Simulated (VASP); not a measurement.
# A VASP study of SmS (r2SCAN + U): structure first, properties next, part 2 of 2

Aim: relax SmS with r2SCAN + U, compute its properties on that cell and hold them against experiment. The start is a cell from a database of measured crystal structures.

VASP 6.6.1, plane waves and PAW; the level of theory is named at each step.

Still holding for the runs below: The cell holds one magnetic atom, so no antiferromagnetic order fits into it. DFT+U on an f shell has many metastable occupations, and no search among them was made.

So far, moment of the cell, from the last line of the log (μB): step 2 (full relaxation (r2SCAN + U)) 5.87; step 3 (second relaxation) 5.87; step 5 (band structure (r2SCAN + U)) 5.87; step 6 (density of states (r2SCAN + U)) 5.90. The relaxed cell has a = 5.845 Å (conventional setting).

The database entry behind the starting cell differs from later determinations by our own check (inexact against later determinations), so it need not match the best structure at ambient conditions.

## 8. Independent-particle dielectric function (r2SCAN + U)

LOPTICS sums transitions from filled to empty bands. NBANDS is raised for it.

File INCAR:

```
SYSTEM = SmS
PREC = Accurate
ENCUT = 450
EDIFF = 1E-06
NELM = 150
ISMEAR = 0
SIGMA = 0.05
LREAL = .FALSE.
ALGO = Normal
METAGGA = R2SCAN
LASPH = .TRUE.
NBANDS = 27
ISPIN = 2
MAGMOM = 5.454 -0.083
LDAU = .TRUE.
LDAUTYPE = 2
LDAUL = 3 -1
LDAUU = 6 0
LDAUJ = 0 0
LDAUPRINT = 1
LMAXMIX = 6
AMIX = 0.2
BMIX = 1E-04
AMIX_MAG = 0.8
BMIX_MAG = 1E-04
LORBIT = 11
LWAVE = .FALSE.
LCHARG = .FALSE.
KPAR = 2
LOPTICS = .TRUE.
NEDOS = 1500
CSHIFT = 0.1
```

File POSCAR:

```
SmS
1.0
    0.0000000000      2.9225601002      2.9225601002
    2.9225601002      0.0000000000      2.9225601002
    2.9225601002      2.9225601002      0.0000000000
Sm S
1 1
Direct
    0.5000000000      0.5000000000      0.5000000000
    0.0000000000      0.0000000000      0.0000000000
```

File KPOINTS:

```
Automatic mesh
0
Gamma
10 10 10
0 0 0
```

Potentials, in the order of the species: Sm and S (PBE family, release 64).

Run with:

```sh
$ mpirun -np 2 vasp_std
```

It took 3.4 min on 2 MPI ranks of Intel Xeon 6975P-C (Granite Rapids), shared host; peak memory 0.73 GiB.

These are independent-particle spectra without excitons or local fields, and fine structure depends on the mesh and on CSHIFT. The intraband (Drude) part is not in this spectrum.

This step gave:

| Property | Result |
| --- | --- |
| SCF cycles | 25 |
| bands | 27 |
| irreducible k-points | 47 |
| energy at zero smearing | -46.90 eV |
| Fermi energy | 5.074 eV |
| pressure | -0.07769 GPa |
| moment of the cell, from the last line of the log | 5.857 μB |

The imaginary dielectric function, xx has structure finer than the step of the table below, so its rows give means over 1 eV, whole bins alone (the curve runs from 0 to 25.0 eV). Peaks (eV: height): 0.1: 46.8, 0.8: 31.1, 7.0: 7.48.

Table of imaginary dielectric function, xx by photon energy; means over each step:

photon energy (eV), imaginary dielectric function, xx and a bar:
```
        1       15.5 ##############################
        2        1.5 ##
        3        1.2 #
        4        2.7 #####
        5        3.9 #######
        6        5.3 ##########
        7        6.3 ############
        8        6.3 ############
        9        5.3 ##########
       10        3.0 #####
       11        1.7 ##
       12        1.3 ##
       13        1.1 #
       14        1.2 ##
       15        1.0 #
       16        1.0 #
       17        0.8 #
       18        0.5 
       19        0.4 
       20        0.5 
       21        0.7 #
       22        1.1 #
       23        1.6 ##
       24        1.9 ###
```

Real dielectric function, xx against photon energy:

| photon energy (eV) | real dielectric function, xx |
| --- | --- |
| 0 | 84.2 |
| 1 | -8.35 |
| 2 | 1.93 |
| 3 | 4.94 |
| 4 | 6.23 |
| 5 | 5.23 |
| 6 | 4.10 |
| 7 | 3.44 |
| 8 | 0.730 |
| 9 | -0.853 |
| 10 | -1.85 |
| 11 | -1.37 |
| 12 | -0.353 |
| 13 | -0.0335 |
| 14 | 0.210 |
| 15 | 0.250 |
| 16 | 0.309 |
| 17 | 0.250 |
| 18 | 0.390 |
| 19 | 0.869 |
| 20 | 1.00 |
| 21 | 1.37 |
| 22 | 1.28 |
| 23 | 1.13 |
| 24 | 0.675 |

## 9. Bands along the symmetry lines (r2SCAN + U + SOC)

This step: r2SCAN, DFT+U (Sm f 6 eV), spin-orbit coupling, spin-polarised from a ferromagnetic start; plane waves and PAW (Sm, S) (VASP 6.6.1).

Levels along the symmetry lines show where the bands peak and cross; KPOINTS_OPT computes them in the converged potential. Spin-orbit coupling needs spinors and the noncollinear program, where each band holds one electron.

Edit INCAR of step 8 so:

```diff
@@ -11,5 +11,9 @@
 LASPH = .TRUE.
-NBANDS = 27
-ISPIN = 2
-MAGMOM = 5.454 -0.083
+LNONCOLLINEAR = .TRUE.
+MAGMOM = 0 0 5.454 0 0 -0.083
+NBANDS = 34
+GGA_COMPAT = .FALSE.
+LSORBIT = .TRUE.
+LORBMOM = .TRUE.
+ISYM = -1
 LDAU = .TRUE.
@@ -29,4 +33 @@
 KPAR = 2
-LOPTICS = .TRUE.
-NEDOS = 1500
-CSHIFT = 0.1
```

POSCAR is that of step 8.

File KPOINTS:

```
Automatic mesh
0
Gamma
5 5 5
0 0 0
```

File KPOINTS_OPT:

```
Line mode
16
Line-mode
Reciprocal
  0.00000000   0.00000000   0.00000000 GAMMA
  0.50000000   0.00000000   0.50000000 X

  0.50000000   0.00000000   0.50000000 X
  0.50000000   0.25000000   0.75000000 W

  0.50000000   0.25000000   0.75000000 W
  0.37500000   0.37500000   0.75000000 K

  0.37500000   0.37500000   0.75000000 K
  0.00000000   0.00000000   0.00000000 GAMMA

  0.00000000   0.00000000   0.00000000 GAMMA
  0.50000000   0.50000000   0.50000000 L

  0.50000000   0.50000000   0.50000000 L
  0.62500000   0.25000000   0.62500000 U

  0.62500000   0.25000000   0.62500000 U
  0.50000000   0.25000000   0.75000000 W

  0.50000000   0.25000000   0.75000000 W
  0.50000000   0.50000000   0.50000000 L

  0.50000000   0.50000000   0.50000000 L
  0.37500000   0.37500000   0.75000000 K

  0.62500000   0.25000000   0.62500000 U
  0.50000000   0.00000000   0.50000000 X
```

Run with:

```sh
$ mpirun -np 2 vasp_ncl
```

Wall time 78 min (2 MPI ranks); peak memory 1.3 GiB; 2.5 h of CPU time.

At this level the cell is under a pressure of 4.3 GPa, so at these settings it is away from equilibrium.

Numbers from this step:

```yaml
scf_cycles: 75
bands: 34
irreducible_k_points: 125
free_energy_toten: -48.54 eV
energy_at_zero_smearing: -48.54 eV
fermi_energy: 4.489 eV
pressure: 4.275 GPa
moment_of_the_cell_from_the_last_line_of_the_log: -0.005891, -6.80e-4, 5.972 μB
```

Spin moment in the PAW sphere by atom:

| atom | x (μB) | y (μB) | z (μB) | size |
| --- | --- | --- | --- | --- |
| Sm1 | -0.01 | 0.00 | 5.59 | 5.59 |
| S2 | 0.00 | 0.00 | -0.08 | 0.08 |

Orbital moment by atom:

| atom | x (μB) | y (μB) | z (μB) | size |
| --- | --- | --- | --- | --- |
| Sm1 | 0.03 | 0.00 | -2.93 | 2.93 |
| S2 | 0.00 | 0.00 | 0.00 | 0.00 |

On-site spin-orbit energy by atom:

| atom | on-site spin-orbit energy (eV) |
| --- | --- |
| Sm1 | -1.16 |
| S2 | 0.00 |

Electronic bands along the path, in eV, zero at the Fermi level; # counts the bands kept:

| point | #9 | #10 | #11 | #12 | #13 | #14 | #15 | #16 |
| --- | --- | --- | --- | --- | --- | --- | --- | --- |
| Γ | -1.14 | -0.58 | -0.36 | 0.29 | 1.45 | 1.53 | 1.59 | 2.08 |
| 0.53 of the way | -1.13 | -0.79 | -0.46 | 0.01 | 0.27 | 0.88 | 3.14 | 3.32 |
| X | -1.04 | -0.84 | -0.53 | -0.43 | -0.04 | 0.12 | 3.87 | 3.98 |
| 0.53 of the way | -1.12 | -0.84 | -0.57 | -0.33 | 0.77 | 1.07 | 3.72 | 4.36 |
| W | -1.14 | -0.85 | -0.66 | -0.30 | 2.18 | 2.50 | 2.70 | 2.93 |
| 0.53 of the way | -1.14 | -0.85 | -0.69 | -0.29 | 1.27 | 1.73 | 3.69 | 4.14 |
| K | -1.15 | -0.86 | -0.70 | -0.29 | 0.96 | 1.42 | 4.15 | 4.52 |
| 0.47 of the way | -1.18 | -0.79 | -0.63 | -0.20 | 2.42 | 2.73 | 2.78 | 3.38 |
| Γ | -1.14 | -0.58 | -0.36 | 0.29 | 1.45 | 1.53 | 1.59 | 2.08 |
| 0.53 of the way | -1.17 | -0.81 | -0.65 | -0.16 | 2.06 | 2.53 | 2.74 | 2.84 |
| L | -1.17 | -0.88 | -0.72 | -0.27 | 3.47 | 3.90 | 4.06 | 4.31 |
| 0.53 of the way | -1.14 | -0.87 | -0.72 | -0.27 | 2.56 | 3.05 | 3.54 | 4.15 |
| U | -1.11 | -0.87 | -0.69 | -0.25 | 1.22 | 1.62 | 3.78 | 4.58 |
| 0.53 of the way | -1.13 | -0.85 | -0.64 | -0.29 | 1.65 | 2.03 | 3.11 | 3.81 |
| W | -1.14 | -0.85 | -0.66 | -0.30 | 2.18 | 2.50 | 2.70 | 2.93 |
| 0.53 of the way | -1.15 | -0.86 | -0.70 | -0.28 | 2.69 | 3.15 | 3.24 | 3.73 |
| L | -1.17 | -0.88 | -0.72 | -0.27 | 3.47 | 3.90 | 4.06 | 4.31 |
| 0.53 of the way | -1.16 | -0.86 | -0.71 | -0.28 | 2.33 | 2.86 | 3.85 | 4.17 |
| K | -1.15 | -0.86 | -0.70 | -0.29 | 0.96 | 1.42 | 4.15 | 4.52 |
| jump to U | -1.11 | -0.87 | -0.69 | -0.25 | 1.22 | 1.62 | 3.78 | 4.58 |
| 0.53 of the way | -1.07 | -0.85 | -0.63 | -0.22 | 0.18 | 0.50 | 3.94 | 4.29 |
| X | -1.04 | -0.84 | -0.53 | -0.43 | -0.04 | 0.12 | 3.87 | 3.98 |

Of the projections kept (Sm, S), the largest for each band there; the rest of the weight can lie on other orbitals:

| point | #9 | #10 | #11 | #12 | #13 | #14 | #15 | #16 |
| --- | --- | --- | --- | --- | --- | --- | --- | --- |
| Γ | Sm 1.00 | Sm 0.94 | Sm 0.92 | Sm 0.90 | Sm 1.00 | Sm 1.00 | Sm 1.00 | Sm 1.00 |
| X | Sm 0.98 | Sm 1.00 | Sm 1.00 | Sm 0.95 | Sm 0.97 | Sm 1.00 | Sm 1.00 | Sm 1.00 |
| W | Sm 1.00 | Sm 1.00 | Sm 0.99 | Sm 1.00 | Sm 0.80 | Sm 0.79 | Sm 0.75 | Sm 0.74 |
| K | Sm 1.00 | Sm 1.00 | Sm 1.00 | Sm 1.00 | Sm 0.84 | Sm 0.82 | Sm 1.00 | Sm 0.79 |
| Γ | Sm 1.00 | Sm 0.94 | Sm 0.92 | Sm 0.90 | Sm 1.00 | Sm 1.00 | Sm 1.00 | Sm 1.00 |
| L | Sm 1.00 | Sm 1.00 | Sm 1.00 | Sm 1.00 | Sm 0.95 | Sm 0.80 | Sm 0.74 | Sm 0.97 |

There is no gap at this level.

## 10. Outcome

* relaxed volume: 24.96 Å³/atom
* relaxed conventional cell a, b, c: 5.845, 5.845, 5.845 Å
* space group after relaxing, within 0.02 Å: Fm-3m (No. 225)
* moment of the cell (7×7×7 mesh): 5.87 μB
* largest site moment (7×7×7 mesh): 5.45 μB on Sm1
* band gap: none, a metal
* DOS at the Fermi level: 2.08 states/eV/cell
* highest zone-centre mode: 204 cm⁻¹
* band gap (r2SCAN + U + SOC): none, a metal

What this shows: With r2SCAN + U, SmS relaxes to 24.96 Å³/atom in space group Fm-3m, comes out as a metal and keeps moments of up to 5.45 μB (7×7×7 mesh). Against the listed cell the volume lies -1.8 %. Band structure (r2SCAN + U), spin down: Of the bands kept, 1 crosses the Fermi level on this path. Zone-centre phonons (r2SCAN + U): The highest mode in this list at Γ, 203.9 cm⁻¹, is mostly motion of S (82 % of the kinetic energy). Bands along the symmetry lines (r2SCAN + U + SOC): Of the orbital moment by atom, the largest in size is 2.93 μB, on Sm1. Bands along the symmetry lines (r2SCAN + U + SOC): Of the bands kept, 2 cross the Fermi level on this path (spinor bands, one electron each). Experiment finds a gap of 0.4 eV (arxiv:0809.1306), which r2SCAN + U misses altogether here. The k-sampling is coarse for a metal, so the Fermi level, moments, pressures and the shape of the cell carry errors. Only the typed magnetic starts were tried, so the magnetic ground state may differ and with it the other results. Modes at Γ alone can't show that the crystal is stable at other wave vectors. No search among competing phases was made, and a listed structure need not be the one stable at ambient conditions. All values are for a static lattice at zero temperature.

Comparison with the measured values:

| quantity | measured | r2SCAN, DFT+U |
| --- | --- | --- |
| lattice constant a (Å) | 5.967 | 5.845 (-2.0 %) |
| infrared mode, TO phonon at Gamma, from … (cm⁻¹) | 181 | 204 (+12.3 %) |

Measured values from arxiv:cond-mat/0606002 (2006) and arxiv:2302.12998 (2023).

How well it matches: The lattice constant a is off by -2.0 %. The infrared mode is off by +12.3 %. The magnetic state of these runs (an ordered one) need not be that of the sample, so the match is not graded. For lattice constants and infrared mode the calculation has a static lattice, without zero-point motion or thermal expansion (measured at up to 300 K).

[Lines on the potential files, build, host, timing and source positions are cut from VASP's logs without a mark.]

[Logs are printed without paths, hosts, clocks, repeated set-up lines and the standing remarks that a program may print on its own settings, such as how far it seeks lower states.]

[Hosts, paths, dates, database ids (printed as entryN), source tags and the programs' standing remarks are cut or masked in the printed files.]

[A measured line is paired with the nearest computed mode of its activity, which favours agreement.]

[In band tables of VASP the shares of atoms and orbitals are scaled to a sum of 1 inside the atoms' spheres.]
